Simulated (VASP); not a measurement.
# LiNbO3 (P1) in VASP: notebook

Runs on LiNbO3. Level: PBEsol. Tasks: single point.

All numbers are computed with VASP 6.6.1; they aren't measurements. Logs are shortened: lines on timing, memory, paths and dates and some standing lists are left out, and cuts for length are marked.

### 1 The cell of the first run

The typed cell holds 20 atoms: a = 5.135 Å, b = 5.480 Å, c = 7.509 Å, α = 95.11°, β = 90.00°, γ = 90.00°.

### 2 Single point, PBEsol (dynamics (nvt langevin) at 150 K, volume x 1.0, from the last frame before)

The input, INCAR:

```
ALGO = Normal
EDIFF = 1E-6
ENCUT = 520
GGA = PS
ISIF = 2
ISMEAR = -1
LASPH = True
LCHARG = True
LELF = True
LREAL = Auto
LVHAR = True
LWAVE = False
NBANDS = 84
NELM = 80
PREC = Accurate
SIGMA = 0.02
```

The input, KPOINTS:

```
Automatic mesh
0
Gamma
  2 2 2
  0.5 0.5 0.5
```

The input, POSCAR:

```
LiNbO3
1.0
    5.1345591914      0.0000000000      0.0000000000
    0.0000000000      2.9644391313     -4.6084346245
    0.0000000000      5.9288782627      4.6084346245
Li Nb O
4 4 12
Direct
   -0.0022963997      0.4194167703      0.2794876940
    0.4831294971      0.9611210867      0.7682905330
    0.0088858650      0.4252114800      0.7978811910
    0.5026133508      0.9132034539      0.2938258924
   -0.0123029062     -0.0041518124      1.0010500354
    0.4973907019      0.5012156075      0.5007063239
   -0.0023277558      0.0056681080      0.5069986439
    0.4905622676      0.5031228397      0.9975649194
    0.8716970305      0.0253690454      0.2353151722
    0.3667847482      0.5219822137      0.7369330768
    0.2919230150      0.2232778982      0.4152450350
    0.7975062410      0.7027858943      0.9120337363
    0.8190619376      0.3516884030      0.5472903966
    0.3077302142      0.8406758735      0.0480472918
    0.6564916041      0.8603651987      0.5439512493
    0.1889461128      0.3272864980      0.0497716575
    0.1186218675      0.0422813575      0.7391149380
    0.6248548084      0.5447341184      0.2352431272
    0.1919638986      0.7173642134      0.4246598333
    0.6964188875      0.2249771070      0.9252025117
```

Potentials or basis: VASP PAW PBE potentials, release 64 (Li_sv, Nb_sv, O).

On the command line:

```console
> cat potpaw_PBE.64/Li_sv/POTCAR potpaw_PBE.64/Nb_sv/POTCAR potpaw_PBE.64/O/POTCAR > POTCAR
> mpirun -np 1 vasp_std > vasp.out
```

OUTCAR:

```text
EDIFF = 1E-6
   ENCUT = 520
   GGA = PS
   ISIF = 2
   ISMEAR = -1
   LASPH = True
   LREAL = Auto
   NELM = 80
   PREC = Accurate

 ion  position               nearest neighbor table
   1  0.998  0.419  0.279-  16 2.01  18 2.07  19 2.13  11 2.16   9 2.25  13 2.27
   2  0.483  0.961  0.768-  17 1.94  15 1.94  20 2.09
   3  0.009  0.425  0.798-  10 1.98  12 2.00  13 2.13  17 2.18  20 2.21  16 2.21
   4  0.503  0.913  0.294-   9 2.05  15 2.08  14 2.11  18 2.12  11 2.15  19 2.20
   5  0.988  0.996  0.001-   9 1.85  14 1.90  12 1.95  20 2.07  16 2.09  17 2.12
   6  0.497  0.501  0.501-  13 1.89  10 1.89  11 1.92  19 2.08  15 2.13  18 2.13
   7  0.998  0.006  0.507-  17 1.84  19 1.92  15 1.95  11 2.08  13 2.10   9 2.15
   8  0.491  0.503  0.998-  16 1.88  20 1.89  18 1.91  12 2.05  10 2.07  14 2.08
   9  0.872  0.025  0.235-   5 1.85   4 2.05   7 2.15   1 2.25
  10  0.367  0.522  0.737-   6 1.89   3 1.98   8 2.07
  11  0.292  0.223  0.415-   6 1.92   7 2.08   4 2.15   1 2.16
  12  0.798  0.703  0.912-   5 1.95   3 2.00   8 2.05
  13  0.819  0.352  0.547-   6 1.89   7 2.10   3 2.13   1 2.27
  14  0.308  0.841  0.048-   5 1.90   8 2.08   4 2.11
  15  0.656  0.860  0.544-   2 1.94   7 1.95   4 2.08   6 2.13
  16  0.189  0.327  0.050-   8 1.88   1 2.01   5 2.09   3 2.21
  17  0.119  0.042  0.739-   7 1.84   2 1.94   5 2.12   3 2.18
  18  0.625  0.545  0.235-   8 1.91   1 2.07   4 2.12   6 2.13
  19  0.192  0.717  0.425-   7 1.92   6 2.08   1 2.13   4 2.20
  20  0.696  0.225  0.925-   8 1.89   5 2.07   2 2.09   3 2.21

  LATTYP: Found a simple monoclinic cell.
 ALAT       =     5.4795592023
 B/A-ratio  =     0.9370387292
 C/A-ratio  =     1.3704165717
 COS(beta)  =    -0.0889936845

  Lattice vectors:

 A1 = (   0.0000000000,   2.9644391313,  -4.6084346245)
 A2 = (  -5.1345591914,   0.0000000000,   0.0000000000)
 A3 = (   0.0000000000,   5.9288782627,   4.6084346245)

Analysis of symmetry for initial positions (statically):
=====================================================================
 Subroutine PRICEL returns:
 Original cell was already a primitive cell.

 Routine SETGRP: Setting up the symmetry group for a
 simple monoclinic supercell.

 Subroutine GETGRP returns: Found  1 space group operations
 (whereof  1 operations were pure point group operations)
 out of a pool of  4 trial point group operations.

The static configuration has the point symmetry C_1 .

Analysis of symmetry for dynamics (positions and initial velocities):
=====================================================================
 Subroutine PRICEL returns:
 Original cell was already a primitive cell.

 Routine SETGRP: Setting up the symmetry group for a
 simple monoclinic supercell.

 Subroutine GETGRP returns: Found  1 space group operations
 (whereof  1 operations were pure point group operations)
 out of a pool of  4 trial point group operations.

The dynamic configuration has the point symmetry C_1 .

 Subroutine INISYM returns: Found  1 space group operations
 (whereof  1 operations are pure point group operations),
 and found     1 'primitive' translations

----------------------------------------------------------------------------------------

                                     Primitive cell

  volume of cell :     210.4362

  direct lattice vectors                    reciprocal lattice vectors
     5.134559191  0.000000000  0.000000000     0.194758686  0.000000000  0.000000000
     0.000000000  2.964439131 -4.608434625     0.000000000  0.112443980 -0.144662281
     0.000000000  5.928878263  4.608434625     0.000000000  0.112443980  0.072331141

  length of vectors
     5.134559191  5.479559202  7.509278736     0.194758686  0.183223427  0.133699074

  position of ions in fractional coordinates (direct lattice)
     0.997703600  0.419416770  0.279487694
     0.483129497  0.961121087  0.768290533
     0.008885865  0.425211480  0.797881191
     0.502613351  0.913203454  0.293825892
     0.987697094  0.995848188  0.001050035
     0.497390702  0.501215608  0.500706324
[... 12 lines left out ...]
     0.191963899  0.717364213  0.424659833
     0.696418888  0.224977107  0.925202512

  ion indices of the primitive-cell ions
   primitive index   ion index
                 1           1
                 2           2
                 3           3
                 4           4
                 5           5
                 6           6
[... 12 lines left out ...]
                19          19
                20          20

----------------------------------------------------------------------------------------

 KPOINTS: Automatic mesh

Automatic generation of k-mesh.
 Grid dimensions read from file:
 generate k-points for:    2    2    2

 Generating k-lattice:

  Cartesian coordinates                     Fractional coordinates (reciprocal lattice)
     0.097379343  0.000000000  0.000000000     0.500000000  0.000000000  0.000000000
     0.000000000  0.056221990 -0.072331141     0.000000000  0.500000000 -0.000000000
     0.000000000  0.056221990  0.036165570     0.000000000 -0.000000000  0.500000000

  Length of vectors
     0.097379343  0.091611714  0.066849537

  Shift w.r.t. Gamma in fractional coordinates (k-lattice)
     0.500000000  0.500000000  0.500000000

 Subroutine IBZKPT returns following result:
 ===========================================

 Found      4 irreducible k-points:

 Following reciprocal coordinates:
            Coordinates               Weight
  0.250000  0.250000  0.250000      2.000000
  0.250000 -0.250000 -0.250000      2.000000
  0.250000 -0.250000  0.250000      2.000000
  0.250000  0.250000 -0.250000      2.000000
   k-points           NKPTS =      4   k-points in BZ     NKDIM =      4   number of bands    NBANDS=     84
   number of dos      NEDOS =    301   number of ions     NIONS =     20
   total plane-waves  NPLWV =  94080
   dimension x,y,z NGX =    40 NGY =   42 NGZ =   56
   dimension x,y,z NGXF=    80 NGYF=   84 NGZF=  112
   ions per type =               4   4  12
   NGX,Y,Z   is equivalent  to a cutoff of  12.95, 12.74, 12.40 a.u.
   NGXF,Y,Z  is equivalent  to a cutoff of  25.90, 25.49, 24.80 a.u.
 SYSTEM =  unknown system
   PREC   = accura    normal or accurate (medium, high low for compatibility)
   ISTART =      0    job   : 0-new  1-cont  2-samecut
   ICHARG =      2    charge: 1-file 2-atom 10-const
   ISPIN  =      1    spin polarized calculation?
   LNONCOLLINEAR =      F non collinear calculations
   LSORBIT =      F    spin-orbit coupling
   LASPH  =      T    aspherical Exc in radial PAW
   ENCUT  =  520.0 eV  38.22 Ry    6.18 a.u.   9.55 10.19 13.96*2*pi/ulx,y,z
   NELM   =     80;   NELMIN=  2; NELMDL= -5     # of ELM steps
   EDIFF  = 0.1E-05   stopping-criterion for ELM
   LREAL  =      T    real-space projection
   EDIFFG = 0.1E-04   stopping-criterion for IOM
   NSW    =      0    number of steps for IOM
   IBRION =     -1    ionic relax: 0-MD 1-quasi-New 2-CG
   NFREE  =      0    steps in history (QN), initial steepest desc. (CG)
   ISIF   =      2    stress and relaxation
   ISYM   =      2    0-nonsym 1-usesym 2-fastsym
   POTIM  = 0.5000    time-step for ionic-motion
   TEBEG  =    0.0;   TEEND  =   0.0 temperature during run
   PSTRESS=    0.0 pullay stress
   NELECT =     136.0000    total number of electrons
   NUPDOWN=      -1.0000    fix difference up-down
   EMIN   =  10.00;   EMAX   =-10.00  energy-range for DOS
   EFERMI =   0.00;   METHOD = LEGACY
   ISMEAR =    -1;   SIGMA  =   0.02  broadening in eV -4-tet -1-fermi 0-gaus
   EFERMI_NEDOS =   21; number of points for ismear=-14 and -15
   IALGO  =     38    algorithm
   IMIX   =      4    mixing-type and parameters
     AMIX     =   0.40;   BMIX     =  1.00
     AMIX_MAG =   1.60;   BMIX_MAG =  1.00
  volume/ion in A,a.u.               =      10.52        71.00
  Fermi-wavevector in a.u.,A,eV,Ry     =   1.415406  2.674729 27.257557  2.003374
  Thomas-Fermi vector in A             =   2.536848
   LORBIT       =      0    0 simple, 1 ext, 2 COOP (PROOUT), +10 PAW based schemes
   GGA     = PS    functional components
   LHFCALC =     F    Hartree Fock is set to
   AEXX    =    0.0000 exact exchange contribution
   IVDW    =     0    specifies the selected vdW correction
   LEPSILON=     F    determine dielectric tensor
   LRPA    =     F    only Hartree local field effects (RPA)
 non-spin polarized calculation
  energy-cutoff  :      520.00
  volume of cell :      210.44
 maximum number of plane-waves:      5676
 NGX is ok and might be reduce to    40
   NGX = 19   NGY = 21   NGZ = 27

 number of electron     136.0000001 magnetization

 Free energy of the ion-electron system (eV)
  ---------------------------------------------------
  ext. energy  EPLUGINS =         0.00000000
  ---------------------------------------------------
  free energy    TOTEN  =      -166.58072027 eV

  energy without entropy =     -166.58072027  energy(sigma->0) =     -166.58072027

 E-fermi :   4.1153     XC(G=0): -11.1012

 val. band max:        3.5344722657   @ k =   0.2500   0.2500   0.2500
 cond. band min:       6.9058046825   @ k =   0.2500   0.2500   0.2500
 fundamental gap:      3.3713324168
 Fermi energy:         4.1152959719

 k-point     1 :       0.2500    0.2500    0.2500
  band No.  band energies     occupation
      1     -50.7067      2.00000
      2     -50.6077      2.00000
      3     -50.4852      2.00000
      4     -50.4147      2.00000
      5     -38.4652      2.00000
      6     -38.2902      2.00000
[... 72 lines left out ...]
     79       8.7317      0.00000
     80       9.0020      0.00000

 k-point     2 :       0.2500   -0.2500   -0.2500
  band No.  band energies     occupation
      1     -50.7067      2.00000
      2     -50.6077      2.00000
      3     -50.4852      2.00000
      4     -50.4147      2.00000
      5     -38.4652      2.00000
      6     -38.2902      2.00000
[... 72 lines left out ...]
     79       8.6414      0.00000
     80       8.9912      0.00000

 k-point     3 :       0.2500   -0.2500    0.2500
  band No.  band energies     occupation
      1     -50.7067      2.00000
      2     -50.6077      2.00000
      3     -50.4852      2.00000
      4     -50.4147      2.00000
      5     -38.4652      2.00000
      6     -38.2902      2.00000
[... 72 lines left out ...]
     79       8.7105      0.00000
     80       9.0092      0.00000

 k-point     4 :       0.2500    0.2500   -0.2500
  band No.  band energies     occupation
      1     -50.7067      2.00000
      2     -50.6077      2.00000
      3     -50.4852      2.00000
      4     -50.4147      2.00000
      5     -38.4652      2.00000
      6     -38.2902      2.00000
[... 72 lines left out ...]
     79       8.7827      0.00000
     80       8.9841      0.00000
 [bands above 80 left out]

------------------------ aborting loop because EDIFF is reached ----------------------------------------

  FORCE on cell =-STRESS in cart. coord.  units (eV):
  Direction    XX          YY          ZZ          XY          YZ          ZX
  --------------------------------------------------------------------------------------
  -------------------------------------------------------------------------------------
  Total       -1.4352960     -0.7127718     -0.6981450     -0.1725131      2.4318894      1.0956229
  in kB      -10.9277728     -5.4267613     -5.3153982     -1.3134460     18.5154391      8.3416373
  external PRESSURE =      -7.2233107 kB  Pullay stress =       0.0000000 kB

 VOLUME and BASIS-vectors are now :
 -----------------------------------------------------------------------------
  energy-cutoff  :      520.00
  volume of cell :      210.44
      direct lattice vectors                 reciprocal lattice vectors
     5.134559191  0.000000000  0.000000000     0.194758686  0.000000000  0.000000000
     0.000000000  2.964439131 -4.608434625     0.000000000  0.112443980 -0.144662281
     0.000000000  5.928878263  4.608434625     0.000000000  0.112443980  0.072331141

 POSITION                                       TOTAL-FORCE (eV/Angst)
 -----------------------------------------------------------------------------------
      5.12277      2.90038     -0.64485        -0.010169      0.195248     -0.132037
      2.48066      7.40429     -0.88865         0.257793      0.200293      0.255801
      0.04562      5.99105      1.71742        -0.347941     -0.100909     -0.176379
      2.58070      4.44919     -2.85436        -0.128476     -0.042599     -0.291103
      5.07139      2.95836     -4.58446        -0.321314     -0.252773      0.863553
      2.55388      4.45445     -0.00235        -0.123217     -0.226480     -0.243509
[... 12 lines left out ...]
      0.98565      4.64434     -1.34891        -0.568922      0.458568     -0.519239
      3.57580      6.15234      3.22694         0.164491     -0.684658      0.370479
 -----------------------------------------------------------------------------------
    total drift:                                0.006292      0.014159      0.004883

  FREE ENERGIE OF THE ION-ELECTRON SYSTEM (eV)
  ---------------------------------------------------
  free  energy   TOTEN  =      -166.5807202732 eV

  energy  without entropy=     -166.5807202732  energy(sigma->0) =     -166.58072027
```

Wall time 3.3 min (1 thread of Intel Xeon Platinum 8488C (Sapphire Rapids), shared host); peak memory 0.31 GiB.

What came out:

- Free energy: -166.5807 eV
- Largest force: 1.423 eV/Å
- Band gap on the k mesh: 3.37 eV, direct

Forces on the atoms (eV/Å):
```
Li  -0.010  0.195 -0.132
Li   0.258  0.200  0.256
Li  -0.348 -0.101 -0.176
Li  -0.128 -0.043 -0.291
Nb  -0.321 -0.253  0.864
Nb  -0.123 -0.226 -0.244
Nb  -0.538 -1.316 -0.059
Nb   0.651  0.840  0.102
O   -0.211  0.596  0.110
O   -0.042  0.057 -0.208
O    0.202  0.210  0.198
O    0.581  0.805 -0.886
O   -0.044 -0.354  0.140
O    0.114 -0.474 -0.026
O    0.987 -0.223  0.083
O   -0.583 -0.249 -0.224
O    0.171  0.234  0.186
O   -0.210  0.329  0.457
O   -0.569  0.459 -0.519
O    0.164 -0.685  0.370
```

Caveat: the k points lie up to 0.61 Å⁻¹ apart; the cutoff is under 1.25 times the usual one of these potentials, so pressure, stress and relaxed cells hold a basis-set (Pulay) error; the PAW data sets were made with another functional, which shifts forces and pressure a little. A k mesh can miss the band edges.

### 3 Single point, PBEsol (dynamics (nvt langevin) at 150 K, volume x 1.0, from the last frame before)

The input, INCAR:

```
PREC = Accurate ; ENCUT = 520
EDIFF = 1E-7 ; ISMEAR = -1
SIGMA = 0.02 ; LREAL = Auto
LASPH = True ; NELM = 100
ALGO = Normal ; ISIF = 2
LWAVE = False ; LCHARG = False
GGA = PS ; NBANDS = 84
```

KPOINTS is that of step 2.

The input, POSCAR:

```
LiNbO3
1.0
    5.1345591914      0.0000000000      0.0000000000
    0.0000000000      2.9644391313     -4.6084346245
    0.0000000000      5.9288782627      4.6084346245
Li Nb O
4 4 12
Direct
    0.0059876610      0.4593955092      0.2802344562
    0.4839408618      0.9915017063      0.7756323101
   -0.0333072409      0.4814616708      0.7894267643
    0.4869107370      0.9475237475      0.2912182454
   -0.0149150097      0.0216166302      1.0123892834
    0.4969727497      0.5199752584      0.5125020049
   -0.0041244047      0.0189974352      0.5142081056
    0.4955438053      0.5138085455      1.0042251802
    0.8750416214      0.0658927031      0.2571528753
    0.3608241586      0.5476110593      0.7356827302
    0.2983720594      0.2383615875      0.4270790309
    0.7605470800      0.7487559051      0.9321511507
    0.8143493617      0.3559996291      0.5607984549
    0.2836892021      0.8441606459      0.0478611865
    0.6697605134      0.8624104377      0.5476080984
    0.1619048430      0.3597685602      0.0410885485
    0.1171668253      0.0163897248      0.7563145101
    0.6201650193      0.5607212253      0.2393036246
    0.1803790677      0.7323944736      0.4273360070
    0.6827803263      0.2399728710      0.9054515530
```

Potentials or basis: VASP PAW PBE potentials, release 64 (Li_sv, Nb_sv, O).

On the command line:

```console
> cat potpaw_PBE.64/Li_sv/POTCAR potpaw_PBE.64/Nb_sv/POTCAR potpaw_PBE.64/O/POTCAR > POTCAR
> mpirun -np 1 vasp_std > vasp.out
```

It took 3.8 min on 1 thread of Intel Xeon Platinum 8488C (Sapphire Rapids), shared host; peak memory 0.31 GiB.

It converged, with:

| Item | Value |
| --- | --- |
| Free energy | -166.4584 eV |
| Largest force | 1.471 eV/Å |
| Band gap on the k mesh | 3.48 eV, direct |

Forces on the atoms (eV/Å):
```
Li  -0.103  0.093  0.137
Li   0.196 -0.236  0.373
Li   0.308  0.078  0.106
Li   0.050  0.039  0.036
Nb  -0.104  0.319 -0.022
Nb   0.004 -1.018 -0.460
Nb   0.254 -0.098  0.200
Nb  -0.610  0.620  0.051
O   -0.318 -0.820 -0.460
O   -0.377  0.950  0.646
O    0.081 -0.066  0.296
O    0.590 -0.050 -0.381
O   -0.204  0.087 -0.320
O    0.162  0.360  0.296
O    0.020 -0.005  0.102
O    0.109 -0.069  0.183
O   -0.317 -0.649 -1.282
O   -0.172 -0.118  0.370
O    0.267  0.116 -0.245
O    0.166  0.466  0.375
```

Levels at points of the mesh, in eV from the valence-band top:
```
           k point  band 65  band 66  band 67  band 68  band 69  band 70  band 71  band 72
(0.25, 0.25, 0.25)    -0.33    -0.28    -0.20    -0.07     3.58     3.75     3.86     3.98
```

Caveat: the k points lie up to 0.61 Å⁻¹ apart; the cutoff is under 1.25 times the usual one of these potentials, so pressure, stress and relaxed cells hold a basis-set (Pulay) error; the PAW data sets were made with another functional, which shifts forces and pressure a little. A k mesh can miss the band edges.

(Continued in part 2 of 2.)
